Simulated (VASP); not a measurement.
# EuZn (Pm-3m) in VASP: notebook

EuZn is run at these levels: LDA; tasks: single point.

Everything below comes from runs of VASP 6.6.1. Logs are shortened: lines on timing, memory, paths and dates and some standing lists are left out, and cuts for length are marked.

**1. The cell of the first run**

Symmetry: Pm-3m, No. 221, cubic system. Conventional cell: a = 3.808 Å, b = 3.808 Å, c = 3.808 Å, α = 90.00°, β = 90.00°, γ = 90.00°. Within 4.3 Å of Eu (site symmetry m-3m) lie 8 Zn at 3.30 Å and 6 Eu at 3.81 Å. Zn (site symmetry m-3m) has 8 Eu at 3.30 Å and 6 Zn at 3.81 Å within 4.3 Å.

**2. Single point, LDA**

INCAR reads:

```
PREC = Accurate ; ENCUT = 690
EDIFF = 1E-6 ; ISMEAR = -1
SIGMA = 0.08 ; LREAL = F
LASPH = T ; NELM = 300
ALGO = All ; ISIF = 2
LWAVE = F ; LCHARG = T
GGA = CA ; LVHAR = T
NBANDS = 37 ; GGA_COMPAT = F
LMAXMIX = 6 ; ISEARCH = 1
KPAR = 4
```

KPOINTS reads:

```
regular mesh
0
Gamma
  6 8 6
```

POSCAR reads:

```
EuZn
1.0
    0.0000000000      3.8080000000      3.8080000000
    3.8080000000      0.0000000000      0.0000000000
    0.0000000000      3.8080000000     -3.8080000000
Eu Zn
2 2
Direct
    0.0000000000      0.0000000000      0.0000000000
    0.5000000000      0.0000000000      0.5000000000
    0.5000000000      0.5000000000      0.0000000000
    0.0000000000      0.5000000000      0.5000000000
```

Potentials or basis: VASP PAW PBE potentials, release 64 (Eu, Zn).

Command:

```
$ cat potpaw_PBE.64/Eu/POTCAR potpaw_PBE.64/Zn/POTCAR > POTCAR
$ mpirun -np 4 vasp_std > vasp.out
```

OUTCAR:

```text
PREC = Accurate
   ENCUT = 690
   EDIFF = 1E-6
   ISMEAR = -1
   LREAL = F
   LASPH = T
   NELM = 300
   ISIF = 2
   GGA = CA

 ion  position               nearest neighbor table
   1  0.000  0.000  0.000-   3 3.30   4 3.30   4 3.30   3 3.30   4 3.30   4 3.30   3 3.30   3 3.30

   2  0.500  0.000  0.500-   3 3.30   4 3.30   3 3.30   3 3.30   4 3.30   3 3.30   4 3.30   4 3.30

   3  0.500  0.500  0.000-   1 3.30   2 3.30   2 3.30   1 3.30   2 3.30   2 3.30   1 3.30   1 3.30

   4  0.000  0.500  0.500-   1 3.30   2 3.30   1 3.30   1 3.30   2 3.30   1 3.30   2 3.30   2 3.30

  LATTYP: Found a simple tetragonal cell.
 ALAT       =     5.3853252455
 C/A-ratio  =     0.7071067812

  Lattice vectors:

 A1 = (   0.0000000000,  -3.8080000000,  -3.8080000000)
 A2 = (   0.0000000000,   3.8080000000,  -3.8080000000)
 A3 = (   3.8080000000,   0.0000000000,   0.0000000000)

Analysis of symmetry for initial positions (statically):
=====================================================================
 Subroutine PRICEL returns following result:

  LATTYP: Found a simple cubic cell.
 ALAT       =     3.8080000000

  Lattice vectors:

 A1 = (   0.0000000000,   0.0000000000,   3.8080000000)
 A2 = (   3.8080000000,   0.0000000000,   0.0000000000)
 A3 = (   0.0000000000,   3.8080000000,   0.0000000000)

   2 primitive cells build up your supercell.

 Routine SETGRP: Setting up the symmetry group for a
 simple tetragonal supercell.

 Subroutine GETGRP returns: Found 16 space group operations
 (whereof 16 operations were pure point group operations)
 out of a pool of 16 trial point group operations.

The static configuration has the point symmetry D_4h.

Analysis of symmetry for dynamics (positions and initial velocities):
=====================================================================
 Subroutine PRICEL returns following result:

  LATTYP: Found a simple cubic cell.
 ALAT       =     3.8080000000

  Lattice vectors:

 A1 = (   0.0000000000,   0.0000000000,   3.8080000000)
 A2 = (   3.8080000000,   0.0000000000,   0.0000000000)
 A3 = (   0.0000000000,   3.8080000000,   0.0000000000)

   2 primitive cells build up your supercell.

 Routine SETGRP: Setting up the symmetry group for a
 simple tetragonal supercell.
[... 98 lines left out ...]
   ICHARG =      2    charge: 1-file 2-atom 10-const
   ISPIN  =      1    spin polarized calculation?
   LNONCOLLINEAR =      F non collinear calculations
   LSORBIT =      F    spin-orbit coupling
   LASPH  =      T    aspherical Exc in radial PAW
   ENCUT  =  690.0 eV  50.71 Ry    7.12 a.u.  11.53  8.16 11.53*2*pi/ulx,y,z
   NELM   =    300;   NELMIN=  2; NELMDL= -5     # of ELM steps
   EDIFF  = 0.1E-05   stopping-criterion for ELM
   LREAL  =      F    real-space projection
   EDIFFG = 0.1E-04   stopping-criterion for IOM
   NSW    =      0    number of steps for IOM
   IBRION =     -1    ionic relax: 0-MD 1-quasi-New 2-CG
   NFREE  =      0    steps in history (QN), initial steepest desc. (CG)
   ISIF   =      2    stress and relaxation
   ISYM   =      2    0-nonsym 1-usesym 2-fastsym
   POTIM  = 0.5000    time-step for ionic-motion
   TEBEG  =    0.0;   TEEND  =   0.0 temperature during run
   PSTRESS=    0.0 pullay stress
   NELECT =      58.0000    total number of electrons
   NUPDOWN=      -1.0000    fix difference up-down
   EMIN   =  10.00;   EMAX   =-10.00  energy-range for DOS
   EFERMI =   0.00;   METHOD = LEGACY
   ISMEAR =    -1;   SIGMA  =   0.08  broadening in eV -4-tet -1-fermi 0-gaus
   EFERMI_NEDOS =   21; number of points for ismear=-14 and -15
   IALGO  =     58    algorithm
   IMIX   =      4    mixing-type and parameters
     AMIX     =   0.40;   BMIX     =  1.00
     AMIX_MAG =   1.60;   BMIX_MAG =  1.00
  volume/ion in A,a.u.               =      27.61       186.32
  Fermi-wavevector in a.u.,A,eV,Ry     =   1.320821  2.495989 23.736282  1.744568
  Thomas-Fermi vector in A             =   2.450619
   LORBIT       =      0    0 simple, 1 ext, 2 COOP (PROOUT), +10 PAW based schemes
   GGA     = CA    functional components
   LHFCALC =     F    Hartree Fock is set to
   AEXX    =    0.0000 exact exchange contribution
   IVDW    =     0    specifies the selected vdW correction
   LEPSILON=     F    determine dielectric tensor
   LRPA    =     F    only Hartree local field effects (RPA)
 non-spin polarized calculation
  energy-cutoff  :      690.00
  volume of cell :      110.44
 maximum number of plane-waves:      4597
 NGX is ok and might be reduce to    48
   NGX = 23   NGY = 17   NGZ = 23

 number of electron      57.9999990 magnetization

 Free energy of the ion-electron system (eV)
  ---------------------------------------------------
  ext. energy  EPLUGINS =         0.00000000
  ---------------------------------------------------
  free energy    TOTEN  =       -14.92166118 eV

  energy without entropy =      -13.59818860  energy(sigma->0) =      -14.25992489

 E-fermi :   1.8888     XC(G=0): -10.1583

 val. band max:        1.8909049106   @ k =   0.5000   0.2500   0.5000
 cond. band min:       1.8920172991   @ k =   0.3333   0.2500   0.1667
 fundamental gap:      0.0011123885
 Fermi energy:         1.8887660066

 k-point     1 :       0.0000    0.0000    0.0000
  band No.  band energies     occupation
      1     -38.8713      2.00000
      2     -38.8391      2.00000
      3     -18.0328      2.00000
      4     -18.0328      2.00000
      5     -17.7499      2.00000
      6     -17.7499      2.00000
[... 949 lines left out ...]
     36       2.2581      0.01965
     37       2.4100      0.00298

 [... further k-points ...]

------------------------ aborting loop because EDIFF is reached ----------------------------------------

  FORCE on cell =-STRESS in cart. coord.  units (eV):
  Direction    XX          YY          ZZ          XY          YZ          ZX
  --------------------------------------------------------------------------------------
  -------------------------------------------------------------------------------------
  Total       -6.2823639     -6.3273276     -6.3273276     -0.0000000      0.0000000     -0.0000000
  in kB      -91.1408036    -91.7931107    -91.7931107     -0.0000000      0.0000000     -0.0000000
  external PRESSURE =     -91.5756750 kB  Pullay stress =       0.0000000 kB

 VOLUME and BASIS-vectors are now :
 -----------------------------------------------------------------------------
  energy-cutoff  :      690.00
  volume of cell :      110.44
      direct lattice vectors                 reciprocal lattice vectors
     0.000000000  3.808000000  3.808000000     0.000000000  0.131302521  0.131302521
     3.808000000  0.000000000  0.000000000     0.262605042  0.000000000  0.000000000
     0.000000000  3.808000000 -3.808000000     0.000000000  0.131302521 -0.131302521

 POSITION                                       TOTAL-FORCE (eV/Angst)
 -----------------------------------------------------------------------------------
      0.00000      0.00000      0.00000        -0.000000      0.000000      0.000000
      0.00000      3.80800      0.00000        -0.000000     -0.000000      0.000000
      1.90400      1.90400      1.90400         0.000000     -0.000000      0.000000
      1.90400      1.90400     -1.90400         0.000000      0.000000     -0.000000
 -----------------------------------------------------------------------------------
    total drift:                               -0.000000     -0.000000      0.000000

  FREE ENERGIE OF THE ION-ELECTRON SYSTEM (eV)
  ---------------------------------------------------
  free  energy   TOTEN  =       -14.9216611768 eV

  energy  without entropy=      -13.5981930256  energy(sigma->0) =      -14.25992710
```

OSZICAR:

```text
N       E                     dE             d eps       ncg     rms           ort
[... 14 lines left out ...]
CGA:  81    -0.149216537396E+02   -0.15412E-05   -0.15410E-05  1850   0.161E-04  -0.300E-08
CGA:  82    -0.149216553446E+02   -0.16050E-05   -0.16046E-05  1850   0.688E-05  -0.792E-09
CGA:  83    -0.149216571848E+02   -0.18402E-05   -0.18404E-05  1850   0.547E-05  -0.141E-09
CGA:  84    -0.149216582456E+02   -0.10608E-05   -0.10606E-05  1850   0.877E-05  -0.938E-09
CGA:  85    -0.149216593296E+02   -0.10840E-05   -0.10841E-05  1850   0.371E-05   0.902E-10
CGA:  86    -0.149216605582E+02   -0.12286E-05   -0.12294E-05  1850   0.334E-05  -0.187E-08
CGA:  87    -0.149216611768E+02   -0.61858E-06   -0.61847E-06  1850   0.721E-05  -0.588E-09
   1 F= -.14921661E+02 E0= -.14259927E+02  d E =-.132347E+01
```

stdout:

```text
POSCAR found type information on POSCAR EuZn
 POSCAR found :  2 types and       4 ions
 scaLAPACK will be used
 -----------------------------------------------------------------------------
[... 102 lines left out ...]
 gam= 0.708 g(H,U,f)=  0.177E-02 0.253E-03 0.553E-04 ort(H,U,f) = 0.167E-03-0.120E-03-0.253E-04
 gam= 0.708 trial= 0.268  step=  0.4183 mean=  0.2679
 gam= 0.977 g(H,U,f)=  0.158E-02 0.361E-03 0.886E-04 ort(H,U,f) = 0.229E-03-0.155E-03-0.588E-04
 gam= 0.977 trial= 0.283  step=  0.2617 mean=  0.2829
 gam= 0.967 g(H,U,f)=  0.150E-02 0.381E-03 0.792E-04 ort(H,U,f) = 0.267E-03-0.205E-03-0.521E-04
 gam= 0.967 trial= 0.281  step=  0.2814 mean=  0.2808
 gam= 0.000 g(H,U,f)=  0.105E-02 0.17
```

Run time: 5.8 min. Hardware: 4 MPI ranks of AMD EPYC 7R13 (Zen 3), shared host; peak memory 0.67 GiB.

Results:

```yaml
Free_energy: -14.9217 eV
Pressure: -9.2 GPa
Band_gap_on_the_k_mesh: zero (bands 29 and 30 overlap by 0.04 eV)
```

Caveat: the cell stands under tension; the PAW data sets were made with another functional, which shifts forces and pressure a little; spin-orbit coupling is left out, which moves the levels of the heavy elements; semilocal functionals describe open f shells poorly, which spoils levels, moments and volumes. Spin polarisation is off, so any magnetic state and its effect on volume and gap are missing.

**3. Single point, LDA, collinear spin, antiferromagnetic start**

INCAR reads:

```
  PREC = Accurate
  ENCUT = 520
  EDIFF = 1E-6
  ISMEAR = -1
  SIGMA = 0.08
  LREAL = F
  LASPH = T
  NELM = 150
  ALGO = Normal
  ISIF = 2
  LWAVE = F
  LCHARG = F
  ISPIN = 2
  MAGMOM = 7 -7 0 0
  LORBIT = 11
  LMAXMIX = 6
  GGA = CA
  NBANDS = 41
```

KPOINTS is that of step 2.

POSCAR is that of step 2.

Potentials or basis: VASP PAW PBE potentials, release 64 (Eu, Zn).

Command:

```
$ cat potpaw_PBE.64/Eu/POTCAR potpaw_PBE.64/Zn/POTCAR > POTCAR
$ mpirun -np 1 vasp_std > vasp.out
```

It took 9.2 min on 1 thread of Intel Xeon (Emerald Rapids), shared host; peak memory 0.44 GiB.

The run converged. Its results:

```
Free energy                                           : -27.4885 eV
Pressure                                              : -6.0 GPa
Band gap on the k mesh                                : zero (filled and empty bands overlap)
Net moment                                            : 0.00 μB per cell
Site moments                                          : Eu +6.59, -6.59; Zn +0.00 μB
Valence electrons inside the program's atomic spheres : Eu 14.65; Zn 10.72
```

Stress tensor (GPa, compression positive):
```
-6.10  0.00  0.00
 0.00 -5.96  0.00
 0.00  0.00 -5.96
```

Levels at points of the mesh, in eV from the Fermi level:
Spin up:
```csv
k point,band 27,band 28,band 29,band 30,band 31,band 32
"(0.00, 0.00, 0.00)",-0.36,0.36,0.47,0.47,0.61,0.97
"(0.50, 0.00, 0.00)",-0.36,-0.35,0.16,0.51,0.59,1.58
"(0.00, 0.50, 0.00)",-0.38,-0.38,-0.34,-0.34,-0.06,1.15
"(0.50, 0.50, 0.00)",-0.39,-0.34,-0.27,-0.25,0.37,2.19
"(0.50, 0.00, 0.50)",-0.37,-0.36,-0.34,0.96,1.38,1.61
"(0.50, 0.50, 0.50)",-0.36,0.15,0.47,0.47,0.66,0.66
```
Spin down:
```csv
k point,band 25,band 26,band 27,band 28,band 29,band 30,band 31,band 32,band 33,band 34
"(0.00, 0.00, 0.00)",-0.40,-0.37,-0.36,0.36,0.47,0.47,0.61,0.97,3.32,3.32
"(0.50, 0.00, 0.00)",-0.40,-0.39,-0.36,-0.35,0.16,0.51,0.59,1.58,2.33,2.39
"(0.00, 0.50, 0.00)",-0.44,-0.40,-0.38,-0.38,-0.34,-0.34,-0.06,1.15,1.91,1.91
"(0.50, 0.50, 0.00)",-0.42,-0.40,-0.39,-0.34,-0.27,-0.25,0.37,2.19,2.43,2.79
"(0.50, 0.00, 0.50)",-0.37,-0.37,-0.37,-0.36,-0.34,0.96,1.38,1.61,1.86,1.86
"(0.50, 0.50, 0.50)",-0.45,-0.36,-0.36,0.15,0.47,0.47,0.66,0.66,0.76,3.04
```

Caveat: the cell stands under tension; the antiferromagnetic order is the one typed at the start, and another may lie lower; the PAW data sets were made with another functional, which shifts forces and pressure a little; spin-orbit coupling is left out, which moves the levels of the heavy elements; semilocal functionals describe open f shells poorly, which spoils levels, moments and volumes.

The gap in the log of VASP goes by the Fermi energy; the results here count the filled bands.